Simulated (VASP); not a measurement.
# Mesh, vacuum, cutoff and functional for a single sheet of Te2Mo, part 4 of 4

Aim: find which settings matter for a slab model of a single sheet of Te2Mo, and what they cost.

VASP 6.6.1, plane waves and PAW; the level of theory is named at each step.

So far, highest filled level below the vacuum (eV): step 2 (the base run, PBEsol) 5.00; step 11 (a lower cutoff, ENCUT 210, PBEsol) 5.00; step 12 (a lower cutoff, ENCUT 280, PBEsol) 5.00; step 14 (another smearing width, SIGMA 0.4, PBEsol) 5.00; step 15 (another level, functional LDA, disp none) 5.20.

## Step 17: Another level, functional RPBE, disp none

This step: RPBE, no spin polarisation; plane waves and PAW (Te, Mo) (VASP 6.6.1).

Input file INCAR:

```
SYSTEM = Te2Mo
PREC = Normal
ENCUT = 350
EDIFF = 1E-06
NELM = 120
ISMEAR = 0
SIGMA = 0.05
LREAL = .FALSE.
ALGO = Normal
GGA = RP
NBANDS = 15
LORBIT = 11
LWAVE = .FALSE.
LCHARG = .FALSE.
KPAR = 4
IDIPOL = 3
LDIPOL = .TRUE.
DIPOL = 0.5 0.5 0.5
LVHAR = .TRUE.
LVACPOTAV = .TRUE.
```

Input file POSCAR:

```
Te2Mo
1.0
    3.5602328140      0.0000000000      0.0000000000
   -1.7801164070      3.0832520600      0.0000000000
    0.0000000000      0.0000000000     18.5799740004
Te Mo
2 1
Direct
    0.3333333330      0.6666666670      0.5963395860
    0.3333333330      0.6666666670      0.4036604140
    0.0000000000      0.0000000000      0.5000000000
```

Input file KPOINTS:

```
Automatic mesh
0
Gamma
9 9 1
0 0 0
```

The projector-augmented-wave data sets are Te and Mo (PBE family, release 64).

Run with:

```bash
$ mpirun -np 4 vasp_std
```

Output:

```text
[... set-up lines as in an earlier step ...]
 entering main loop
       N       E                     dE             d eps       ncg     rms          rms(c)
DAV:   1     0.910156153785E+02    0.91016E+02   -0.48989E+03   360   0.646E+02
DAV:   2    -0.956250612407E+01   -0.10058E+03   -0.95709E+02   612   0.138E+02
DAV:   3    -0.172878304142E+02   -0.77253E+01   -0.76145E+01   472   0.453E+01
DAV:   4    -0.174612502696E+02   -0.17342E+00   -0.17320E+00   487   0.836E+00
[...]
DAV:  20    -0.168093048806E+02   -0.14034E-04   -0.14101E-06   340   0.447E-03    0.705E-04
DAV:  21    -0.168093058853E+02   -0.10047E-05   -0.63163E-08   348   0.130E-03    0.655E-04
DAV:  22    -0.168093062664E+02   -0.38110E-06   -0.23720E-08   285   0.747E-04
 [... a notice as in an earlier step ...]

   1 F= -.16809306E+02 E0= -.16809306E+02  d E =-.814206E-13
```

Run time: 13 s. Hardware: 4 MPI ranks of AMD EPYC 7R43, shared host; peak memory 0.53 GiB; 50 s of CPU time.

OUTCAR, selected parts (step 17):

```text
  Total        0.8271531      0.8271531      1.1147179      0.0000000      0.0000000      0.0000000
  in kB        6.4977641      6.4977641      8.7567513      0.0000000      0.0000000      0.0000000
  external PRESSURE =       7.2507599 kB  Pullay stress =       0.0000000 kB

 POSITION                                       TOTAL-FORCE (eV/Angst)
 -----------------------------------------------------------------------------------
     -0.00000      2.05550     11.07997        -0.000000      0.000000      0.328389
     -0.00000      2.05550      7.50000        -0.000000     -0.000000     -0.328389
      0.00000      0.00000      9.28999         0.000000     -0.000000      0.000000
 -----------------------------------------------------------------------------------
    total drift:                                0.000005     -0.000003     -0.000000

  FREE ENERGIE OF THE ION-ELECTRON SYSTEM (eV)
  ---------------------------------------------------
  free  energy   TOTEN  =       -16.8093062664 eV

  energy  without entropy=      -16.8093062664  energy(sigma->0) =      -16.80930627

[... 2 parts as in an earlier step ...]

[... 1 further part left out ...]
[key lines of the parts left out:]
E-fermi :  -0.2902
```

Against the base run its depth below the vacuum changes by -0.18 eV.

## Step 18: Another level, functional optB88-vdW, disp nonlocal

This step: optB88-vdW, no spin polarisation; plane waves and PAW (Te, Mo) (VASP 6.6.1).

INCAR, as its differences from that of step 17:

```diff
@@ -9,3 +9,8 @@
 ALGO = Normal
-GGA = RP
+GGA = BO
+AGGAC = 0
+LUSE_VDW = .TRUE.
+PARAM1 = 0.1833333333
+PARAM2 = 0.22
+LASPH = .TRUE.
 NBANDS = 15
```

POSCAR is that of step 17.

KPOINTS is that of step 17.

Run with:

```bash
$ mpirun -np 4 vasp_std
```

Output:

```text
[banner, memory and clock lines left out]
running    4 mpi-ranks, on    1 nodes
[...]
|                                                                             |
|               ----> ADVICE to this user running VASP <----                  |
|                                                                             |
|     You have switched on vdW-DFT.                                           |
|     This routine was written and supplied by Jiri Klimes. We recommend      |
|     that you carefully read and cite the following publications:            |
|       J. Klimes, D.R. Bowler, A. Michelides                                 |
|          J. Phys.: Cond Matt. 22 022201 (2010)                              |
|       J. Klimes, D.R. Bowler, A. Michelides                                 |
|          Phys. Rev. B. 83, 195131 (2011)                                    |
|     and references therein.                                                 |
|                                                                             |

 [... a notice as in an earlier step ...]

 LDA part: xc-table for (Slater+PW92), standard interpolation
 POSCAR, INCAR and KPOINTS ok, starting setup
[...]
entering main loop
       N       E                     dE             d eps       ncg     rms          rms(c)
DAV:   1     0.963761278521E+02    0.96376E+02   -0.48778E+03   360   0.644E+02
DAV:   2    -0.430439441437E+01   -0.10068E+03   -0.96010E+02   629   0.137E+02
DAV:   3    -0.117569293756E+02   -0.74525E+01   -0.73815E+01   486   0.446E+01
DAV:   4    -0.119052701908E+02   -0.14834E+00   -0.14825E+00   480   0.794E+00
[...]
DAV:  23    -0.112584103893E+02    0.30257E-05   -0.82287E-07   296   0.533E-03    0.176E-04
DAV:  24    -0.112584091780E+02    0.12113E-05   -0.37834E-07   323   0.400E-03    0.109E-04
DAV:  25    -0.112584085947E+02    0.58334E-06   -0.21160E-07   355   0.313E-03
 [... a notice as in an earlier step ...]

   1 F= -.11258409E+02 E0= -.11258409E+02  d E =-.404159E-13
```

Wall time 98 s (4 MPI ranks); peak memory 1.2 GiB.

Parts of OUTCAR (step 18):

```text
  Total        0.3679079      0.3679079      1.0263324      0.0000000     -0.0000000      0.0000000
  in kB        2.8901284      2.8901284      8.0624322      0.0000000     -0.0000000      0.0000000
  external PRESSURE =       4.6142297 kB  Pullay stress =       0.0000000 kB

 POSITION                                       TOTAL-FORCE (eV/Angst)
 -----------------------------------------------------------------------------------
     -0.00000      2.05550     11.07997        -0.000000     -0.000000      0.298252
     -0.00000      2.05550      7.50000         0.000000      0.000000     -0.298252
      0.00000      0.00000      9.28999        -0.000000      0.000000     -0.000000
 -----------------------------------------------------------------------------------
    total drift:                                0.000018     -0.000010     -0.000000

  FREE ENERGIE OF THE ION-ELECTRON SYSTEM (eV)
  ---------------------------------------------------
  free  energy   TOTEN  =       -11.2584085947 eV

  energy  without entropy=      -11.2584085947  energy(sigma->0) =      -11.25840859

[... 2 parts as in an earlier step ...]

[... 1 further part left out ...]
[key lines of the parts left out:]
E-fermi :  -0.5970
```

Against the base run its depth below the vacuum changes by +0.19 eV.

## Step 19: Another level, functional r2SCAN, disp none

This step: r2SCAN, no spin polarisation; plane waves and PAW (Te, Mo) (VASP 6.6.1).

INCAR, as its differences from that of step 18:

```diff
@@ -9,7 +9,3 @@
 ALGO = Normal
-GGA = BO
-AGGAC = 0
-LUSE_VDW = .TRUE.
-PARAM1 = 0.1833333333
-PARAM2 = 0.22
+METAGGA = R2SCAN
 LASPH = .TRUE.
```

POSCAR is that of step 18.

KPOINTS is that of step 18.

Run with:

```bash
$ mpirun -np 4 vasp_std
```

Output:

```text
[banner, memory and clock lines left out]
running    4 mpi-ranks, on    1 nodes
[...]
[... a notice as in an earlier step ...]

 LDA part: xc-table for (None), standard interpolation
 POSCAR, INCAR and KPOINTS ok, starting setup
[...]
entering main loop
       N       E                     dE             d eps       ncg     rms          rms(c)
DAV:   1     0.296089213059E+02    0.29609E+02   -0.49813E+03   360   0.653E+02
DAV:   2    -0.729418570268E+02   -0.10255E+03   -0.98211E+02   621   0.141E+02
DAV:   3    -0.803421192838E+02   -0.74003E+01   -0.73216E+01   472   0.451E+01
DAV:   4    -0.804819713272E+02   -0.13985E+00   -0.13971E+00   478   0.785E+00
[...]
DAV:  19    -0.777900530522E+02   -0.16405E-04   -0.22956E-06   387   0.120E-02    0.910E-04
DAV:  20    -0.777900555154E+02   -0.24632E-05   -0.42321E-07   321   0.584E-03    0.695E-04
DAV:  21    -0.777900561271E+02   -0.61171E-06   -0.18333E-07   292   0.426E-03
 [... a notice as in an earlier step ...]

   1 F= -.77790056E+02 E0= -.77790056E+02  d E =-.363986E-12
```

Run time: 51 s. Hardware: 4 MPI ranks; peak memory 0.56 GiB; 3.3 min of CPU time.

OUTCAR, selected parts (step 19):

```text
  Total       -0.1554069     -0.1554069     -0.1968535      0.0000000      0.0000000      0.0000000
  in kB       -1.2208109     -1.2208109     -1.5463977      0.0000000      0.0000000      0.0000000
  external PRESSURE =      -1.3293398 kB  Pullay stress =       0.0000000 kB

 POSITION                                       TOTAL-FORCE (eV/Angst)
 -----------------------------------------------------------------------------------
     -0.00000      2.05550     11.07997         0.000000      0.000000     -0.042388
     -0.00000      2.05550      7.50000         0.000000     -0.000000      0.042388
      0.00000      0.00000      9.28999        -0.000000      0.000000      0.000000
 -----------------------------------------------------------------------------------
    total drift:                               -0.000001      0.000001     -0.000000

  FREE ENERGIE OF THE ION-ELECTRON SYSTEM (eV)
  ---------------------------------------------------
  free  energy   TOTEN  =       -77.7900561271 eV

  energy  without entropy=      -77.7900561271  energy(sigma->0) =      -77.79005613

[... 2 parts as in an earlier step ...]

[... 1 further part left out ...]
[key lines of the parts left out:]
E-fermi :  -0.5199
```

Against the base run its depth below the vacuum changes by +0.06 eV.

## Step 20: Comparing the runs

Times are for 4 MPI ranks of AMD EPYC 7R43, shared host. The series side by side:

| no. | functional | highest filled level below the vacuum (eV) | time | memory (GiB) |
| --- | --- | --- | --- | --- |
| 1 | LDA | 5.205 | 11 s | 0.5 |
| 2 | PBE | 4.925 | 12 s | 0.55 |
| 3 | RPBE | 4.817 | 13 s | 0.53 |
| 4 | optB88-vdW | 5.187 | 98 s | 1.2 |
| 5 | r2SCAN | 5.063 | 51 s | 0.56 |

## Step 21: With spin orbit coupling

This step: PBEsol, spin-orbit coupling, no spin polarisation; plane waves and PAW (Te, Mo) (VASP 6.6.1).

For heavy elements spin-orbit coupling shifts the highest filled levels.

INCAR, as its differences from that of step 19:

```diff
@@ -9,5 +9,10 @@
 ALGO = Normal
-METAGGA = R2SCAN
+GGA = PS
+LNONCOLLINEAR = .TRUE.
+MAGMOM = 0 0 0 0 0 0 0 0 0
+NBANDS = 30
+GGA_COMPAT = .FALSE.
 LASPH = .TRUE.
-NBANDS = 15
+LSORBIT = .TRUE.
+LMAXMIX = 4
 LORBIT = 11
```

POSCAR is that of step 19.

KPOINTS is that of step 19.

Run with:

```bash
$ mpirun -np 4 vasp_ncl
```

Output:

```text
[... set-up lines as in an earlier step ...]
 entering main loop
       N       E                     dE             d eps       ncg     rms          rms(c)
DAV:   1     0.903796906757E+02    0.90380E+02   -0.47351E+03  1140   0.645E+02
DAV:   2    -0.103413780145E+02   -0.10072E+03   -0.95479E+02  1656   0.145E+02
DAV:   3    -0.202930373803E+02   -0.99517E+01   -0.97823E+01  1522   0.500E+01
DAV:   4    -0.206241817739E+02   -0.33114E+00   -0.33013E+00  1544   0.106E+01
[...]
DAV:  23    -0.198147356847E+02   -0.28882E-05   -0.88868E-08   900   0.102E-03    0.211E-04
DAV:  24    -0.198147370795E+02   -0.13947E-05   -0.47589E-08   934   0.643E-04    0.119E-04
DAV:  25    -0.198147375522E+02   -0.47273E-06   -0.23542E-08   780   0.433E-04
 [... a notice as in an earlier step ...]

   1 F= -.19814738E+02 E0= -.19814738E+02  d E =-.123990E-10  mag=    -0.0000    -0.0000    -0.0000
```

It took 86 s on 4 MPI ranks; peak memory 1.3 GiB.

OUTCAR, selected parts (step 21):

```text
  Total       -1.7337632     -1.7337632     -0.7618928      0.0000000      0.0000000      0.0000000
  in kB      -13.6197088    -13.6197087     -5.9851070      0.0000000      0.0000000      0.0000000
  external PRESSURE =     -11.0748415 kB  Pullay stress =       0.0000000 kB

 POSITION                                       TOTAL-FORCE (eV/Angst)
 -----------------------------------------------------------------------------------
     -0.00000      2.05550     11.07997         0.000000     -0.000000     -0.198462
     -0.00000      2.05550      7.50000         0.000000     -0.000000      0.198462
      0.00000      0.00000      9.28999        -0.000000      0.000000      0.000000
 -----------------------------------------------------------------------------------
    total drift:                                0.000004     -0.000002      0.000000

  FREE ENERGIE OF THE ION-ELECTRON SYSTEM (eV)
  ---------------------------------------------------
  free  energy   TOTEN  =       -19.8147375522 eV

  energy  without entropy=      -19.8147375522  energy(sigma->0) =      -19.81473755

 magnetization (x)
# of ion       s       p       d       tot
------------------------------------------
    1       -0.000   0.000   0.000   0.000
    2        0.000  -0.000   0.000  -0.000
    3       -0.000  -0.000   0.000   0.000
--------------------------------------------------
tot         -0.000   0.000   0.000   0.000

 magnetization (y)
# of ion       s       p       d       tot
------------------------------------------
    1        0.000   0.000   0.000   0.000
    2        0.000   0.000   0.000   0.000
    3        0.000   0.000   0.000   0.000
--------------------------------------------------
tot          0.000   0.000   0.000   0.000

 magnetization (z)
# of ion       s       p       d       tot
------------------------------------------
    1        0.000   0.000  -0.000  -0.000
    2       -0.000   0.000  -0.000  -0.000
    3        0.000  -0.000   0.000   0.000
--------------------------------------------------
tot         -0.000   0.000   0.000   0.000

[... 1 part as in an earlier step ...]

[... 2 further parts left out ...]
[key lines of the parts left out:]
E-fermi :  -0.3897
```

LASPH is switched on together with spin-orbit coupling, so the change from the scalar run holds both.

This step gave:

```
electronic cycles                                 : 25
free energy (TOTEN)                               : -19.81 eV
Fermi energy                                      : -0.3897 eV
vacuum levels                                     : 4.265, 4.265 eV
ionisation potentials of the upper and lower face : 4.862, 4.862 eV
electron affinities of the upper and lower face   : 3.951, 3.951 eV
highest filled level below the vacuum             : 4.862 eV
gap on the k-mesh                                 : 0.9112 eV
least direct gap on the k-mesh                    : 0.9112 eV
```

The spin moment in the PAW sphere vanishes on all atoms.

Against the base run its depth below the vacuum changes by -0.14 eV.

## Step 22: All levels side by side

Times are for 4 MPI ranks of AMD EPYC 7R43, shared host. Results by setting:

| no. | run | electronic cycles | bands | irreducible k-points | free energy (TOTEN) (eV) | eigenvalues first band | time | memory (GiB) |
| --- | --- | --- | --- | --- | --- | --- | --- | --- |
| 1 | base run | 23 | 15 | 12 | -19.60 | 1 | 13 s | 0.54 |
| 2 | series over the cutoff | 22 | 15 | 12 | -19.58 | 1 | 8.4 s | 0.43 |
| 3 | series over the cutoff | 22 | 15 | 12 | -19.59 | 1 | 11 s | 0.49 |
| 4 | series over the smearing | 23 | 15 | 12 | -19.60 | 1 | 13 s | 0.56 |
| 5 | series over the smearing | 23 | 15 | 12 | -19.60 | 1 | 14 s | 0.57 |
| 6 | with spin orbit coupling | 25 | 30 | 19 | -19.81 | 7 | 86 s | 1.3 |

## Step 23: All runs together

This step: slab, study of settings, base PBEsol; plane waves and PAW (VASP 6.6.1).

No new run; the numbers come from the runs before.

This step gave:

```
highest filled level below the vacuum : 5.001 eV
```

Energies of other functionals are not comparable and are left out. All runs:

```
change from the base run  level below the vacuum (eV)  shift (eV)  energy change (meV/atom)  core seconds
                    base                        5.001           0                         0            52
              mesh 3 x 3                        4.838      -0.164                     -42.2          19.2
              mesh 6 x 6                        5.001           0                       0.7            44
            mesh 12 x 12                        5.001           0                         0          71.2
              vacuum 5 A                            -           -                        31            20
              vacuum 8 A                            -           -                       0.6          27.2
             vacuum 24 A                        5.001           0                       0.1          79.2
           cutoff 210 eV                        4.995      -0.006                       4.5          33.6
           cutoff 280 eV                        5.001      -0.001                       1.7            44
        smearing 0.02 eV                        5.001           0                         0          53.6
         smearing 0.4 eV                        5.002           0                       0.7          55.2
                     LDA                        5.205       0.204                         -          42.4
                     PBE                        4.925      -0.076                         -          49.6
                    RPBE                        4.817      -0.184                         -          53.6
              optB88-vdW                        5.187       0.186                         -           392
                  r2SCAN                        5.063       0.062                         -           204
     spin-orbit coupling                        4.862      -0.139                         -           344
```

## Step 24: Outcome

```yaml
highest_filled_level_below_the_vacuum: 5.00 eV
```

In words: The base run puts the highest filled level 5.00 eV below the vacuum at the upper face. Among the meshes tried the largest shift is -0.16 eV (mesh 3 x 3, at 0.37 times the cost). The vacuum widths shift it by about 0.01 eV or less. The lower cutoffs shift it by about 0.01 eV or less. The smearing widths shift it by about 0.01 eV or less. With vacuum 5 A and vacuum 8 A the program printed no vacuum level, so no level is given there, and the line on vacuum widths holds for the others alone. The functionals span 0.39 eV, from RPBE to LDA. The program warns that it found no field-free region at its default tolerance, also in runs whose level could not be checked against a flat part of the potential; that adds doubt to those levels. The thickness of the slab was not varied, and the small cell can't reconstruct. The run with spin-orbit coupling also switches on LASPH, which the base run lacks. Costs come from a shared host, and the base run also writes a finer density of states, so small ratios mean little. All runs hold the atoms as cut and share one family of PAW data sets, so relaxation and each functional's own lattice are left out. LASPH is on in the runs with optB88-vdW and r2SCAN and off in those with LDA, PBE, PBEsol and RPBE, so these rows differ in more than the functional.

[Lines on the potential files, build, host, timing and source positions are cut from VASP's logs without a mark.]

[Logs are printed without paths, hosts, clocks, repeated set-up lines and the standing remarks that a program may print on its own settings, such as how far it seeks lower states.]

[Hosts, paths, dates, database ids (printed as entryN), source tags and the programs' standing remarks are cut or masked in the printed files.]

[In band tables of VASP the shares of atoms and orbitals are scaled to a sum of 1 inside the atoms' spheres.]

[Runs that stopped without an error message from VASP are left out.]
